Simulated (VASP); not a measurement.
# YSb: pressure against volume, fitted and tested on a withheld row

System: YSb, 1 Y and 1 Sb in the cell, space group Fm-3m. From the study “YSb with PBEsol: from relaxation to properties”.

Method: PBEsol; plane waves and PAW (Y_sv, Sb) (VASP 6.6.1). Settings shared by all rows: PAW datasets (Y_sv, Sb), PAW release PBE 64, 6×6×6 k-mesh, ENCUT 400 eV, ISMEAR 0, SIGMA 0.05 eV. The k-sampling is coarse for a metal, so the Fermi level, pressures and the shape of the cell carry errors. No search among competing phases was made, and a listed structure need not be the one stable at ambient conditions. All values are for a static lattice at zero temperature.

Each row is one run; the cell is scaled evenly and the fractional positions agree within 0.0002.

The table, with one value held back:

| volume (Å³/atom) | pressure (GPa) |
| --- | --- |
| 26.912 | 4.513 |
| 27.485 | 2.816 |
| 28.057 | 1.309 |
| 28.63 | -0.011 |
| 29.202 | ? |
| 29.775 | -2.256 |
| 30.348 | -3.254 |

Q: Fit the rows given and predict the pressure at volume = 29.202 Å³/atom.

**Law.** The bulk modulus is B = −dP/d ln V, and it changes with volume, so the pressure is fitted as a parabola in u = ln(V/28.63). In symbols, P = c0 + c1 u + c2 u², with pressure in GPa.

**Fit.** Least squares on 6 rows gives c0 = -0.019954, c1 = -63.7652 and c2 = 149.061.

| volume (Å³/atom) | u | computed | fit | computed − fit |
| --- | --- | --- | --- | --- |
| 26.912 | -0.061883 | 4.513 | 4.4968 | 0.0162 |
| 27.485 | -0.040815 | 2.816 | 2.8309 | -0.0149 |
| 28.057 | -0.020217 | 1.309 | 1.3301 | -0.0211 |
| 28.63 | 0 | -0.011 | -0.0200 | 0.0090 |
| 29.775 | 0.039214 | -2.256 | -2.2912 | 0.0352 |
| 30.348 | 0.058275 | -3.254 | -3.2297 | -0.0243 |

At V = 28.63, where u = 0, the slope gives B = −dP/d ln V = 63.8 GPa. The fit crosses zero pressure at u = -3.1e-4, V = 28.62 Å³/atom.

**Prediction.** At volume = 29.202 Å³/atom, u = 0.019782, so the law predicts -1.2230 GPa. The computed value is -1.182 GPa, 0.0410 above the prediction (3.4 % of it). The row lies between fitted rows, so this is an interpolation. The miss is 1.9 times the rms residual of the fit, 0.0218.

Measured cost of this study's runs, whether or not they are used above (VASP, SCF, PBEsol, YSb, 2 atoms, k-mesh 6×6×6, cutoff 400 eV): 7 runs, 23 to 27 s each, on 2 MPI ranks of AMD EPYC 7R43 (Zen 3), shared host.

[Hosts, paths, dates, database ids (printed as entryN), source tags and the programs' standing remarks are cut or masked in the printed files.]

[A measured line is paired with the nearest computed mode of its activity, which favours agreement.]

[In band tables of VASP the shares of atoms and orbitals are scaled to a sum of 1 inside the atoms' spheres.]
